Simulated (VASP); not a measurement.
# LaCo2P2: input slips in a magnetic run and what they do

Some runs on the magnet LaCo2P2 get a fault in the input on purpose. Which of them show, and how? The starting structure is a computed structure from the Materials Project. The reference starts from ferromagnetic moments.

Calculated with VASP 6.6.1; Kohn-Sham DFT with plane waves and PAW; PBEsol.

### 1. The structure

It takes space group I4/mmm (No. 139, tetragonal). The conventional cell has a = 3.800 Å, b = 3.800 Å, c = 11.014 Å, α = 90.00°, β = 90.00°, γ = 90.00°. La has 8 P at 3.15 Å and 8 Co at 3.35 Å nearest. Nearest to Co lie 4 P at 2.20 Å and 4 Co at 2.69 Å and 4 La at 3.35 Å. Nearest to P lie 4 Co at 2.20 Å and 4 La at 3.15 Å. Farther neighbours are not listed.

Structure file:

```
La Co P
1.0
    -1.90019    1.90019    5.50705
     1.90019   -1.90019    5.50705
     1.90019    1.90019   -5.50705
La Co P
1 2 2
Direct
  0.00000 0.00000 0.00000
  0.25000 0.75000 0.50000
  0.75000 0.25000 0.50000
  0.64965 0.64965 0.00000
  0.35035 0.35035 0.00000
```

### 2. Reference run

Contents of INCAR:

```
SYSTEM = LaCo2P2
PREC = Accurate
ENCUT = 400
EDIFF = 1E-07
NELM = 200
ISMEAR = 1
SIGMA = 0.15
LREAL = .FALSE.
ALGO = Normal
GGA = PS
NBANDS = 31
ISPIN = 2
MAGMOM = 0 2.4 2.4 0 0
LASPH = .TRUE.
LMAXMIX = 6
AMIX = 0.2
BMIX = 1E-04
AMIX_MAG = 0.8
BMIX_MAG = 1E-04
LORBIT = 11
LWAVE = .FALSE.
LCHARG = .FALSE.
KPAR = 8
```

Contents of POSCAR:

```
LaCo2P2
1.0
   -1.9001893235      1.9001893235      5.5070500327
    1.9001893235     -1.9001893235      5.5070500327
    1.9001893235      1.9001893235     -5.5070500327
La Co P
1 2 2
Direct
    0.0000000000      0.0000000000      0.0000000000
    0.2500000000      0.7500000000      0.5000000000
    0.7500000000      0.2500000000      0.5000000000
    0.6496509100      0.6496509100      0.0000000000
    0.3503490900      0.3503490900      0.0000000000
```

Contents of KPOINTS:

```
Automatic mesh
0
Gamma
12 12 12
0 0 0
```

PAW data sets: La, Co and P (PBE family, release 64).

Launch:

```console
$ mpirun -np 8 vasp_std
```

Log:

```text
[banner, memory and clock lines left out]
running    8 mpi-ranks, on    1 nodes
 distrk:  each k-point on    1 cores,    8 groups
 distr:  one band on    1 cores,    1 groups

 POSCAR found type information on POSCAR LaCoP
 POSCAR found :  3 types and       5 ions
|                                                                             |
|           W    W    AA    RRRRR   N    N  II  N    N   GGGG   !!!           |
|           W    W   A  A   R    R  NN   N  II  NN   N  G    G  !!!           |
|           W    W  A    A  R    R  N N  N  II  N N  N  G       !!!           |
|           W WW W  AAAAAA  RRRRR   N  N N  II  N  N N  G  GGG   !            |
|           WW  WW  A    A  R   R   N   NN  II  N   NN  G    G                |
|           W    W  A    A  R    R  N    N  II  N    N   GGGG   !!!           |
|                                                                             |
|     For optimal performance we recommend to set                             |
|       NCORE = 2 up to number-of-cores-per-socket                            |
|     NCORE specifies how many cores store one orbital (NPAR=cpu/NCORE).      |
|     This setting can greatly improve the performance of VASP for DFT.       |
|     The default, NCORE=1 might be grossly inefficient on modern             |
|     multi-core architectures or massively parallel machines. Do your        |
|     Unfortunately you need to use the default for GW and RPA                |
|     calculations (for HF NCORE is supported but not extensively tested      |
|     yet).                                                                   |
|                                                                             |

|                                                                             |
|               ----> ADVICE to this user running VASP <----                  |
|                                                                             |
|     You enforced a specific xc type in the INCAR file but a different       |
|     [... a line on the potential file left out ...]
|     I HOPE YOU KNOW WHAT YOU ARE DOING!                                     |
|                                                                             |

 LDA part: xc-table for (Slater+PW92), standard interpolation
 POSCAR, INCAR and KPOINTS ok, starting setup
 FFT: planning ... GRIDC
 FFT: planning ... GRID_SOFT
 FFT: planning ... GRID
 WAVECAR not read
 entering main loop
       N       E                     dE             d eps       ncg     rms          rms(c)
DAV:   1     0.260024086244E+03    0.26002E+03   -0.12479E+04 21412   0.141E+03
DAV:   2    -0.315997742380E+01   -0.26318E+03   -0.23919E+03 20971   0.276E+02
DAV:   3    -0.392382886342E+02   -0.36078E+02   -0.33522E+02 24867   0.116E+02
DAV:   4    -0.421439983935E+02   -0.29057E+01   -0.28474E+01 35891   0.324E+01
DAV:   5    -0.422634914630E+02   -0.11949E+00   -0.11918E+00 31242   0.621E+00    0.268E+01
DAV:   6    -0.467942506942E+02   -0.45308E+01   -0.11028E+02 35234   0.114E+02    0.298E+01
DAV:   7    -0.377512132716E+02    0.90430E+01   -0.28006E+01 30607   0.655E+01    0.102E+01
DAV:   8    -0.378602601888E+02   -0.10905E+00   -0.10105E+01 35985   0.188E+01    0.748E+00
DAV:   9    -0.377816939133E+02    0.78566E-01   -0.18226E+00 34168   0.108E+01    0.229E+00
DAV:  10    -0.377262391033E+02    0.55455E-01   -0.23915E-01 35939   0.406E+00    0.150E+00
DAV:  11    -0.377169672260E+02    0.92719E-02   -0.34623E-02 33636   0.116E+00    0.821E-01
DAV:  12    -0.377167908711E+02    0.17635E-03   -0.99819E-03 35586   0.749E-01    0.355E-01
DAV:  13    -0.377173362285E+02   -0.54536E-03   -0.24022E-03 33214   0.346E-01    0.196E-01
DAV:  14    -0.377175237719E+02   -0.18754E-03   -0.94185E-04 35383   0.223E-01    0.945E-02
DAV:  15    -0.377176206365E+02   -0.96865E-04   -0.24295E-04 35992   0.731E-02    0.638E-02
DAV:  16    -0.377176967786E+02   -0.76142E-04   -0.14337E-04 33791   0.755E-02    0.333E-02
DAV:  17    -0.377177041977E+02   -0.74191E-05   -0.43190E-05 39266   0.390E-02    0.211E-02
DAV:  18    -0.377177148597E+02   -0.10662E-04   -0.50613E-05 32751   0.391E-02    0.121E-02
DAV:  19    -0.377177145025E+02    0.35717E-06   -0.60155E-06 34004   0.174E-02    0.650E-03
DAV:  20    -0.377177151218E+02   -0.61924E-06   -0.70387E-06 33483   0.142E-02    0.393E-03
DAV:  21    -0.377177152675E+02   -0.14573E-06   -0.15395E-06 36186   0.764E-03    0.158E-03
DAV:  22    -0.377177152439E+02    0.23592E-07   -0.18113E-07 19222   0.234E-03
   1 F= -.37717715E+02 E0= -.37718175E+02  d E =0.137941E-02  mag=     1.0094
```

Wall time 5.9 min (8 MPI ranks of Intel Xeon Platinum 8488C (Sapphire Rapids), shared host); peak memory 5.1 GiB.

Lines that name or quote the potential files are left out of all logs, and their timing lines are given in words.

OUTCAR, selected parts (step 2):

```text
ion  position               nearest neighbor table
   1  0.000  0.000  0.000-   4 3.15   4 3.15   5 3.15   4 3.15   5 3.15   5 3.15   4 3.15   5 3.15
                             2 3.35   3 3.35   3 3.35   2 3.35   3 3.35   2 3.35   2 3.35   3 3.35
   2  0.250  0.750  0.500-   5 2.20   4 2.20   5 2.20   4 2.20   3 2.69   3 2.69   3 2.69   3 2.69
                             1 3.35   1 3.35   1 3.35   1 3.35
   3  0.750  0.250  0.500-   5 2.20   4 2.20   5 2.20   4 2.20   2 2.69   2 2.69   2 2.69   2 2.69
                             1 3.35   1 3.35   1 3.35   1 3.35
   4  0.650  0.650  0.000-   2 2.20   3 2.20   2 2.20   3 2.20   1 3.15   1 3.15   1 3.15   1 3.15

  LATTYP: Found a body centered tetragonal cell.
 ALAT       =     3.8003786470
 C/A-ratio  =     2.8981586017

 Subroutine GETGRP returns: Found 16 space group operations
 (whereof 16 operations were pure point group operations)

The static configuration has the point symmetry D_4h.

 Found    163 irreducible k-points:

   k-points           NKPTS =    163   k-points in BZ     NKDIM =    163   number of bands    NBANDS=     31

   dimension x,y,z NGX =    40 NGY =   40 NGZ =   40
   dimension x,y,z NGXF=    80 NGYF=   80 NGZF=   80

   ENCUT  =  400.0 eV  29.40 Ry    5.42 a.u.   9.99  9.99  9.99*2*pi/ulx,y,z

   NELECT =      39.0000    total number of electrons

 k-points in reciprocal lattice and weights: Automatic mesh
   0.00000000  0.00000000  0.00000000       0.001
   0.08333333  0.00000000 -0.00000000       0.005
   0.16666667  0.00000000  0.00000000       0.005
   0.25000000  0.00000000 -0.00000000       0.005
   0.33333333 -0.00000000  0.00000000       0.005
   0.41666667  0.00000000 -0.00000000       0.005
   0.50000000  0.00000000 -0.00000000       0.002
   0.08333333  0.08333333 -0.00000000       0.005
   0.16666667  0.08333333 -0.00000000       0.009
[...]
-0.41666667 -0.41666667  0.41666667       0.001
   0.50000000  0.50000000  0.50000000       0.001

 average (electrostatic) potential at core
       1 -93.6958       2 -78.4209       3 -78.4209       4 -78.7566       5 -78.7566

 E-fermi :   9.9752

 spin component 1
 k-point     1 :       0.0000    0.0000    0.0000
  band No.  band energies     occupation
    ...
     16       8.6401      1.00000
     17       8.8557      1.00000
     18       8.8557      1.00000
     19       9.1806      1.00000
     20       9.2357      1.00000
     21      11.5121     -0.00000
     22      11.5121     -0.00000
     23      11.9776     -0.00000
     24      12.1338     -0.00000
     25      12.4530     -0.00000
    ...

 k-point     2 :       0.0833    0.0000   -0.0000
  band No.  band energies     occupation
    ...
     16       8.6051      1.00000
     17       8.7599      1.00000
     18       8.8055      1.00000
     19       9.2849      1.00000
     20       9.2978      1.00000
     21      11.4033     -0.00000
     22      11.4154     -0.00000
     23      12.0436     -0.00000
     24      12.1446     -0.00000
     25      12.4482     -0.00000
    ...

 k-point     3 :       0.1667    0.0000    0.0000
  band No.  band energies     occupation
    ...
     16       8.4916      1.00000
     17       8.5698      1.00000
     18       8.6850      1.00000
     19       9.3902      1.00000
     20       9.5030      1.00004
     21      11.1301     -0.00000
     22      11.3251     -0.00000
     23      12.1475     -0.00000
     24      12.1661     -0.00000
     25      12.4352     -0.00000
    ...

 k-point     4 :       0.2500    0.0000   -0.0000
  band No.  band energies     occupation
    ...
     16       8.3344      1.00000
     17       8.3399      1.00000
     18       8.5913      1.00000
     19       9.3873      1.00000
     20       9.7732      1.03354
     21      10.8376     -0.00000
     22      11.5176     -0.00000
     23      11.9641     -0.00000
     24      12.2103     -0.00000
     25      12.4223     -0.00000
    ...

 k-point     5 :       0.3333   -0.0000    0.0000
  band No.  band energies     occupation
    ...
     15       8.0633      1.00000
     16       8.0726      1.00000
     17       8.2473      1.00000
     18       8.5233      1.00000
     19       9.4547      1.00001
     20       9.9872      0.43252
     21      10.7200     -0.00000
     22      11.4832     -0.00000
     23      11.8713     -0.00000
     24      12.2692     -0.00000
    ...

 k-point     6 :       0.4167    0.0000   -0.0000
  band No.  band energies     occupation
    ...
     15       7.7845      1.00000
     16       7.8839      1.00000
     17       8.1973      1.00000
     18       8.3897      1.00000
     19       9.7644      1.03159
     20      10.0077      0.32114
     21      10.8876     -0.00000
     22      10.9065     -0.00000
     23      12.1109     -0.00000
     24      12.3124     -0.00000
    ...

  Total       -2.1699868     -2.1699868     -1.3115771      0.0000000      0.0000000      0.0000000
  in kB      -43.7114201    -43.7114201    -26.4199294      0.0000000      0.0000000      0.0000000
  external PRESSURE =     -37.9475899 kB  Pullay stress =       0.0000000 kB

  energy-cutoff  :      400.00
  volume of cell :       79.54
      direct lattice vectors                 reciprocal lattice vectors
    -1.900189324  1.900189324  5.507050033     0.000000000  0.263131675  0.090792711
     1.900189324 -1.900189324  5.507050033     0.263131675  0.000000000  0.090792711
     1.900189324  1.900189324 -5.507050033     0.263131675  0.263131675  0.000000000

 POSITION                                       TOTAL-FORCE (eV/Angst)
 -----------------------------------------------------------------------------------
      0.00000      0.00000      0.00000         0.000000      0.000000     -0.000000
      1.90019      0.00000      2.75353         0.000000      0.000000     -0.000000
      0.00000      1.90019      2.75353         0.000000      0.000000     -0.000000
      0.00000      0.00000      7.15532         0.000000      0.000000     -0.320096
      0.00000      0.00000      3.85878        -0.000000     -0.000000      0.320096
 -----------------------------------------------------------------------------------
    total drift:                                0.000000     -0.000000     -0.000000

  FREE ENERGIE OF THE ION-ELECTRON SYSTEM (eV)
  ---------------------------------------------------
  free  energy   TOTEN  =       -37.7177152439 eV

  energy  without entropy=      -37.7190946517  energy(sigma->0) =      -37.71817505

 total charge
# of ion       s       p       d       f       tot
--------------------------------------------------
    1        2.022   5.629   0.745   0.163   8.559
    2        0.461   0.608   7.505   0.000   8.574
    3        0.461   0.608   7.505   0.000   8.574
    4        1.021   1.464   0.000   0.000   2.485
    5        1.021   1.464   0.000   0.000   2.485
--------------------------------------------------
tot          4.987   9.773  15.755   0.163  30.677

 magnetization (x)
# of ion       s       p       d       f       tot
--------------------------------------------------
    1       -0.001   0.001   0.007  -0.001   0.006
    2        0.008  -0.001   0.488   0.000   0.495
    3        0.008  -0.001   0.488   0.000   0.495
    4        0.002   0.007   0.000   0.000   0.009
    5        0.002   0.007   0.000   0.000   0.009
--------------------------------------------------
tot          0.018   0.012   0.984  -0.001   1.013

[... 6 further parts left out ...]
```

The PAW data sets were made with PBE, which is usual practice but a small mismatch for other functionals. At this level the cell is under a tension of 3.8 GPa, so at these settings it is away from equilibrium.

Reference: the moments inside the Co spheres have a mean size of 0.49 μB, and the cell carries 1.01 μB, with no gap.

### 3. Run with starting moments of zero

A slip made on purpose: starting moments of zero. Against step 2 the input has MAGMOM = 0 0 0 0 0 (also changed: NELM and NBANDS).

INCAR, as its differences from that of step 2:

```diff
@@ -4,3 +4,3 @@
 EDIFF = 1E-07
-NELM = 200
+NELM = 60
 ISMEAR = 1
@@ -10,5 +10,5 @@
 GGA = PS
-NBANDS = 31
+NBANDS = 28
 ISPIN = 2
-MAGMOM = 0 2.4 2.4 0 0
+MAGMOM = 0 0 0 0 0
 LASPH = .TRUE.
```

POSCAR is that of step 2.

KPOINTS is that of step 2.

Launch:

```console
$ mpirun -np 8 vasp_std
```

Log:

```text
[banner, memory and clock lines left out]
running    8 mpi-ranks, on    1 nodes
[...]
[... a notice as in an earlier step ...]

 [... a notice as in an earlier step ...]

 LDA part: xc-table for (Slater+PW92), standard interpolation
 POSCAR, INCAR and KPOINTS ok, starting setup
[...]
entering main loop
       N       E                     dE             d eps       ncg     rms          rms(c)
DAV:   1     0.267338374037E+03    0.26734E+03   -0.12666E+04 18856   0.156E+03
DAV:   2     0.336606000253E+01   -0.26397E+03   -0.24673E+03 19644   0.301E+02
DAV:   3    -0.391411149366E+02   -0.42507E+02   -0.40002E+02 24860   0.130E+02
DAV:   4    -0.428310898333E+02   -0.36900E+01   -0.35069E+01 33312   0.401E+01
[...]
DAV:  22    -0.376639604280E+02   -0.12702E-05   -0.42830E-06 31872   0.118E-02    0.639E-03
DAV:  23    -0.376639605380E+02   -0.11004E-06   -0.18350E-06 32784   0.906E-03    0.297E-03
DAV:  24    -0.376639605636E+02   -0.25614E-07   -0.54485E-07 27916   0.387E-03
   1 F= -.37663961E+02 E0= -.37661703E+02  d E =-.677311E-02  mag=    -0.0000
```

It took 5.9 min on 8 MPI ranks; peak memory 5 GiB; 47 min of CPU time.

OUTCAR, selected parts (step 3):

```text
  Total       -2.6862958     -2.6862958     -0.9892771      0.0000000      0.0000000      0.0000000
  in kB      -54.1117585    -54.1117585    -19.9276353      0.0000000      0.0000000      0.0000000
  external PRESSURE =     -42.7170508 kB  Pullay stress =       0.0000000 kB

 POSITION                                       TOTAL-FORCE (eV/Angst)
 -----------------------------------------------------------------------------------
      0.00000      0.00000      0.00000        -0.000000     -0.000000     -0.000000
      1.90019      0.00000      2.75353        -0.000000     -0.000000     -0.000000
      0.00000      1.90019      2.75353        -0.000000     -0.000000     -0.000000
      0.00000      0.00000      7.15532         0.000000      0.000000     -0.332148
      0.00000      0.00000      3.85878        -0.000000     -0.000000      0.332148
 -----------------------------------------------------------------------------------
    total drift:                                0.000000     -0.000000     -0.000000

  FREE ENERGIE OF THE ION-ELECTRON SYSTEM (eV)
  ---------------------------------------------------
  free  energy   TOTEN  =       -37.6639605636 eV

  energy  without entropy=      -37.6571874525  energy(sigma->0) =      -37.66170286

 magnetization (x)
# of ion       s       p       d       f       tot
--------------------------------------------------
    1        0.000   0.000  -0.000  -0.000  -0.000
    2       -0.000  -0.000  -0.000   0.000  -0.000
    3       -0.000  -0.000  -0.000   0.000  -0.000
    4        0.000   0.000   0.000   0.000   0.000
    5        0.000   0.000   0.000   0.000   0.000
--------------------------------------------------
tot          0.000   0.000  -0.000  -0.000  -0.000

[... 1 part as in an earlier step ...]

[... 2 further parts left out ...]
[key lines of the parts left out:]
E-fermi :  10.0185
```

Starting moments of zero: the moments inside the Co spheres have a mean size of 0.00 μB, and the cell carries 0.00 μB, with no gap.

(Continued in part 2 of 2.)

[Lines on the potential files, build, host, timing and source positions are cut from VASP's logs without a mark.]

[Logs are printed without paths, hosts, clocks, repeated set-up lines and the standing remarks that a program may print on its own settings, such as how far it seeks lower states.]

[Hosts, paths, dates, database ids (printed as entryN), source tags and the programs' standing remarks are cut or masked in the printed files.]
